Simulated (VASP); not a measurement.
# Mg3ZnC (Pm-3m) in VASP: a series of runs

The runs below take Mg3ZnC through equation of state, core levels, optical spectrum, with revPBE+D3(BJ), PBE+D3(BJ), PW91.

Program: VASP 6.6.1. These are calculated values, not measurements. Logs are shortened: lines on timing, memory, paths and dates and some standing lists are left out, and cuts for length are marked.

## Step 1: Starting point

It takes space group Pm-3m (No. 221, cubic). The conventional cell has a = 4.407 Å, b = 4.407 Å, c = 4.407 Å, α = 90.00°, β = 90.00°, γ = 90.00°. Zn (site symmetry m-3m) has 12 Mg at 3.12 Å as nearest neighbours. Around Mg (site symmetry 4/mmm) lie 2 C at 2.20 Å. C (site symmetry m-3m) has 6 Mg at 2.20 Å as nearest neighbours.

The cell comes from a database or a generator and needn't be the stable form of this composition.

## Step 2: Equation of state, revPBE+D3(BJ) (cell strained at random at fixed volume)

Input file run.py:

```python
from ase.calculators.vasp import Vasp
from ase.eos import EquationOfState
from ase.io import Trajectory
from ase.io import read
from ase.units import GPa

atoms = read('Mg3ZnC.xyz')
calc = Vasp(
    directory='calc',
    xc='revpbe',
    pp='PBE',
    setups='recommended',
    prec='Accurate',
    encut=450,
    ediff=1e-07,
    ismear=-1,
    sigma=0.02,
    lreal=False,
    lasph=True,
    nelm=60,
    algo='Normal',
    isif=2,
    lwave=False,
    lcharg=False,
    ivdw=12,
    addgrid=True,
    kpts=[6, 6, 6],
    gamma=True,
)
atoms.calc = calc
cell = atoms.cell.copy()
volumes, energies = [], []
traj = Trajectory('eos.traj', 'w')
for x in [0.94, 0.96, 0.98, 1.0, 1.02, 1.04, 1.06]:
    atoms.set_cell(cell * x ** (1 / 3), scale_atoms=True)
    volumes.append(atoms.get_volume())
    energies.append(atoms.get_potential_energy())
    traj.write(atoms)
    print(f'{x:5.2f} {volumes[-1]:12.5f} {energies[-1]:14.6f}')

v0, e0, B = EquationOfState(volumes, energies, eos='murnaghan').fit()
print(f'V0 = {v0:.4f} A^3, E0 = {e0:.6f} eV, B = {B / GPa:.2f} GPa')
```

Input file Mg3ZnC.xyz:

```xyz
5
Lattice="4.4395070000 0.0814040000 -0.0682190000 0.0814040000 4.3978950000 0.0470680000 -0.0682190000 0.0470680000 4.3866490000" Properties=species:S:1:pos:R:3 pbc="T T T"
Zn     0.0000000000      0.0000000000      0.0000000000
Mg     2.1856440000      0.0642360000      2.1592150000
Mg     2.2604555000      2.2396495000     -0.0105755000
Mg     0.0065925000      2.2224815000      2.2168585000
C      2.2263460000      2.2631835000      2.1827490000
```

Potentials or basis: VASP PAW PBE potentials, release 64 (Zn, Mg, C).

Launch:

```bash
$ python run.py
```

The log of the run:

```text
0.94     80.45194     -15.706159
 0.96     82.16368     -15.695959
 0.98     83.87543     -15.671608
 1.00     85.58717     -15.634497
 1.02     87.29892     -15.585959
 1.04     89.01066     -15.527154
 1.06     90.72240     -15.459158
<dir> UserWarning: The minimum volume of your fit is not in your volumes.  You may not have a minimum in your dataset!
  warnings.warn(
V0 = 80.1844 A^3, E0 = -15.706347 eV, B = 71.00 GPa
```

OUTCAR:

```text
ENCUT = 450.000000
   EDIFF = 1.00e-07
   GGA = RE
   PREC = Accurate
   ISIF = 2
   ISMEAR = -1
   NELM = 60
   IVDW = 12
   LASPH = .TRUE.
   LREAL = .FALSE.
 IVDW          = 12

 ion  position               nearest neighbor table
   1  0.000  0.000  0.000-   3 3.13   3 3.13   2 3.13   2 3.13   4 3.13   4 3.13   4 3.20   4 3.20
                             2 3.23   2 3.23   3 3.24   3 3.24
   2  0.500  0.000  0.500-   5 2.24   5 2.24   4 3.13   4 3.13   1 3.13   1 3.13   3 3.13   3 3.13
                             3 3.20   3 3.20   1 3.23   1 3.23   4 3.24   4 3.24
   3  0.500  0.500  0.000-   5 2.24   5 2.24   1 3.13   1 3.13   4 3.13   4 3.13   2 3.13   2 3.13
                             2 3.20   2 3.20   4 3.23   4 3.23   1 3.24   1 3.24
   4  0.000  0.500  0.500-   5 2.26   5 2.26   2 3.13   2 3.13   3 3.13   3 3.13   1 3.13   1 3.13
                             1 3.20   1 3.20   3 3.23   3 3.23   2 3.24   2 3.24
   5  0.500  0.500  0.500-   3 2.24   3 2.24   2 2.24   2 2.24   4 2.26   4 2.26

  LATTYP: Found a triclinic cell.
 ALAT       =     4.4734818228
 B/A-ratio  =     1.4309495532
 C/A-ratio  =     1.6884153628
 COS(alpha) =     0.0003686526
 COS(beta)  =     0.5613125868
 COS(gamma) =     0.7136457111

  Lattice vectors:

 A1 = (   0.0695569671,  -0.0479911363,  -4.4726835679)
 A2 = (  -0.0134435951,  -4.5321412700,  -4.5206747042)
 A3 = (  -4.3740207331,   4.3531584351,  -4.3551354644)

Analysis of symmetry for initial positions (statically):
=====================================================================
 Subroutine PRICEL returns:
 Original cell was already a primitive cell.

 Routine SETGRP: Setting up the symmetry group for a
 triclinic supercell.

 Subroutine GETGRP returns: Found  2 space group operations
 (whereof  2 operations were pure point group operations)
 out of a pool of  2 trial point group operations.

The static configuration has the point symmetry S_2 .

Analysis of symmetry for dynamics (positions and initial velocities):
=====================================================================
 Subroutine PRICEL returns:
 Original cell was already a primitive cell.

 Routine SETGRP: Setting up the symmetry group for a
 triclinic supercell.

 Subroutine GETGRP returns: Found  2 space group operations
 (whereof  2 operations were pure point group operations)
 out of a pool of  2 trial point group operations.

The dynamic configuration has the point symmetry S_2 .

 Subroutine INISYM returns: Found  2 space group operations
 (whereof  2 operations are pure point group operations),
 and found     1 'primitive' translations

----------------------------------------------------------------------------------------

                                     Primitive cell

  volume of cell :      90.7224

  direct lattice vectors                    reciprocal lattice vectors
     4.526578262  0.083000562 -0.069556967     0.221046633 -0.004128786  0.003481909
     0.083000562  4.484150134  0.047991136    -0.004128786  0.223110429 -0.002458146
    -0.069556967  0.047991136  4.472683568     0.003481909 -0.002458146  0.223659945

  length of vectors
     4.527873456  4.485174987  4.473481823     0.221112606  0.223162167  0.223700552

  position of ions in fractional coordinates (direct lattice)
     0.000000000  0.000000000  0.000000000
     0.500000000  1.000000000  0.500000000
     0.500000000  0.500000000  0.000000000
     1.000000000  0.500000000  0.500000000
     0.500000000  0.500000000  0.500000000

  ion indices of the primitive-cell ions
   primitive index   ion index
                 1           1
[... 68 lines left out ...]
   ISTART =      0    job   : 0-new  1-cont  2-samecut
   ICHARG =      2    charge: 1-file 2-atom 10-const
   ISPIN  =      1    spin polarized calculation?
   LNONCOLLINEAR =      F non collinear calculations
   LSORBIT =      F    spin-orbit coupling
   LASPH  =      T    aspherical Exc in radial PAW
   ENCUT  =  450.0 eV  33.07 Ry    5.75 a.u.   7.83  7.76  7.74*2*pi/ulx,y,z
   NELM   =     60;   NELMIN=  2; NELMDL=  0     # of ELM steps
   EDIFF  = 0.1E-06   stopping-criterion for ELM
   LREAL  =      F    real-space projection
   EDIFFG = 0.1E-05   stopping-criterion for IOM
   NSW    =      0    number of steps for IOM
   IBRION =     -1    ionic relax: 0-MD 1-quasi-New 2-CG
   NFREE  =      0    steps in history (QN), initial steepest desc. (CG)
   ISIF   =      2    stress and relaxation
   ISYM   =      2    0-nonsym 1-usesym 2-fastsym
   POTIM  = 0.5000    time-step for ionic-motion
   TEBEG  =    0.0;   TEEND  =   0.0 temperature during run
   PSTRESS=    0.0 pullay stress
   NELECT =      22.0000    total number of electrons
   NUPDOWN=      -1.0000    fix difference up-down
   EMIN   =  10.00;   EMAX   =-10.00  energy-range for DOS
   EFERMI =   0.00;   METHOD = LEGACY
   ISMEAR =    -1;   SIGMA  =   0.02  broadening in eV -4-tet -1-fermi 0-gaus
   EFERMI_NEDOS =   21; number of points for ismear=-14 and -15
   IALGO  =     38    algorithm
   IMIX   =      4    mixing-type and parameters
     AMIX     =   0.40;   BMIX     =  1.00
     AMIX_MAG =   1.60;   BMIX_MAG =  1.00
  volume/ion in A,a.u.               =      18.14       122.44
  Fermi-wavevector in a.u.,A,eV,Ry     =   1.020887  1.929196 14.180123  1.042210
  Thomas-Fermi vector in A             =   2.154481
   LORBIT       =      0    0 simple, 1 ext, 2 COOP (PROOUT), +10 PAW based schemes
   GGA     = RE    functional components
   LHFCALC =     F    Hartree Fock is set to
   AEXX    =    0.0000 exact exchange contribution
   IVDW    =    12    specifies the selected vdW correction
   LEPSILON=     F    determine dielectric tensor
   LRPA    =     F    only Hartree local field effects (RPA)
 non-spin polarized calculation
  energy-cutoff  :      450.00
  volume of cell :       90.72
 maximum number of plane-waves:      1979
   NGX = 15   NGY = 15   NGZ = 15

 number of electron      22.0000001 magnetization

 Free energy of the ion-electron system (eV)
  ---------------------------------------------------
  ext. energy  EPLUGINS =         0.00000000
  ---------------------------------------------------
  free energy    TOTEN  =       -12.85465371 eV

  energy without entropy =      -12.85268736  energy(sigma->0) =      -12.85367054

 E-fermi :   2.8386     XC(G=0):  -9.1644

 val. band max:        2.8106399560   @ k =   0.5000   0.1667   0.1667
 cond. band min:       2.8433949187   @ k =   0.1667   0.3333   0.5000
 fundamental gap:      0.0327549627
 Fermi energy:         2.8385604607

 k-point     1 :       0.0000    0.0000    0.0000
  band No.  band energies     occupation
      1      -7.6927      2.00000
      2      -4.2722      2.00000
      3      -4.2715      2.00000
      4      -4.2305      2.00000
      5      -4.2211      2.00000
      6      -4.2202      2.00000
      7      -2.2950      2.00000
      8       0.2221      2.00000
      9       0.2719      2.00000
     10       0.2938      2.00000
     11       4.3099      0.00000
     12       4.4342      0.00000
     13       5.2662      0.00000
     14       5.3479      0.00000
[... 401 lines left out ...]
      2      -4.2623      2.00000
      3      -4.2519      2.00000
      4      -4.2430      2.00000
      5      -4.2368      2.00000
      6      -4.2232      2.00000
      7      -2.9776      2.00000
      8      -0.3418      2.00000
      9       0.7543      2.00000
     10       1.1766      2.00000
     11       1.8530      2.00000
     12       3.7250      0.00000
     13       4.3568      0.00000
     14       6.6192      0.00000
     15       6.9064      0.00000

 [... further k-points ...]

------------------------ aborting loop because EDIFF is reached ----------------------------------------

 Edisp (eV)   -2.60549

 E8    (eV) :    -1.7947

  FORCE on cell =-STRESS in cart. coord.  units (eV):
  Direction    XX          YY          ZZ          XY          YZ          ZX
  --------------------------------------------------------------------------------------
  -------------------------------------------------------------------------------------
  Total      -4.12387    -3.79039    -3.69564    -0.66961    -0.38278     0.55786
  in kB     -72.82838   -66.93915   -65.26572   -11.82553    -6.75991     9.85196
  external pressure =      -68.34 kB  Pullay stress =        0.00 kB

 VOLUME and BASIS-vectors are now :
 -----------------------------------------------------------------------------
  energy-cutoff  :      450.00
  volume of cell :       90.72
      direct lattice vectors                 reciprocal lattice vectors
     4.526578262  0.083000562 -0.069556967     0.221046633 -0.004128786  0.003481909
     0.083000562  4.484150134  0.047991136    -0.004128786  0.223110429 -0.002458146
    -0.069556967  0.047991136  4.472683568     0.003481909 -0.002458146  0.223659945

 POSITION                                       TOTAL-FORCE (eV/Angst)
 -----------------------------------------------------------------------------------
      0.00000      0.00000      0.00000         0.000000     -0.000000      0.000000
      2.22851      0.06550      2.20156         0.000000      0.000000     -0.000000
      2.30479      2.28358     -0.01078        -0.000000      0.000000     -0.000000
      0.00672      2.26607      2.26034        -0.000000      0.000000     -0.000000
      2.27001      2.30757      2.22556        -0.000000     -0.000000     -0.000000
 -----------------------------------------------------------------------------------
    total drift:                                0.000000      0.000000      0.000000

  FREE ENERGIE OF THE ION-ELECTRON SYSTEM (eV)
  ---------------------------------------------------
  free  energy   TOTEN  =       -15.4601406885 eV

  energy  without entropy=      -15.4581743454  energy(sigma->0) =      -15.45915752
```

INCAR:

```text
ENCUT = 450.000000
SIGMA = 0.020000
EDIFF = 1.00e-07
ALGO = Normal
GGA = RE
PREC = Accurate
ISIF = 2
ISMEAR = -1
NELM = 60
IVDW = 12
ADDGRID = .TRUE.
LASPH = .TRUE.
LCHARG = .FALSE.
LWAVE = .FALSE.
LREAL = .FALSE.
```

Wall time 19 min (1 thread of AMD EPYC 7R13 (Zen 3), shared host); peak memory 0.33 GiB.

Results:

```
Equilibrium volume                        : 16.04 Å³/atom (rough: see the caveat)
Bulk modulus at fixed shape and positions : 70 GPa (rough)
```

Energy against volume, from the lowest point:
```
volume (Å³/atom)  energy (meV/atom)
          16.090               0.00
          16.433               2.04
          16.775               6.91
          17.117              14.33
          17.460              24.04
          17.802              35.80
          18.144              49.40
```

Caveat: the cutoff is under 1.25 times the usual one of these potentials, so pressure, stress and relaxed cells hold a basis-set (Pulay) error; the minimum lies near or beyond the end of the volumes run; the cell was scaled at fixed shape and fractional positions, which overstates the stiffness of a crystal with free parameters, most of all of layers and chains; the PAW data sets were made with another functional, which shifts forces and pressure a little.

(Part 1 of 3 ends here.)
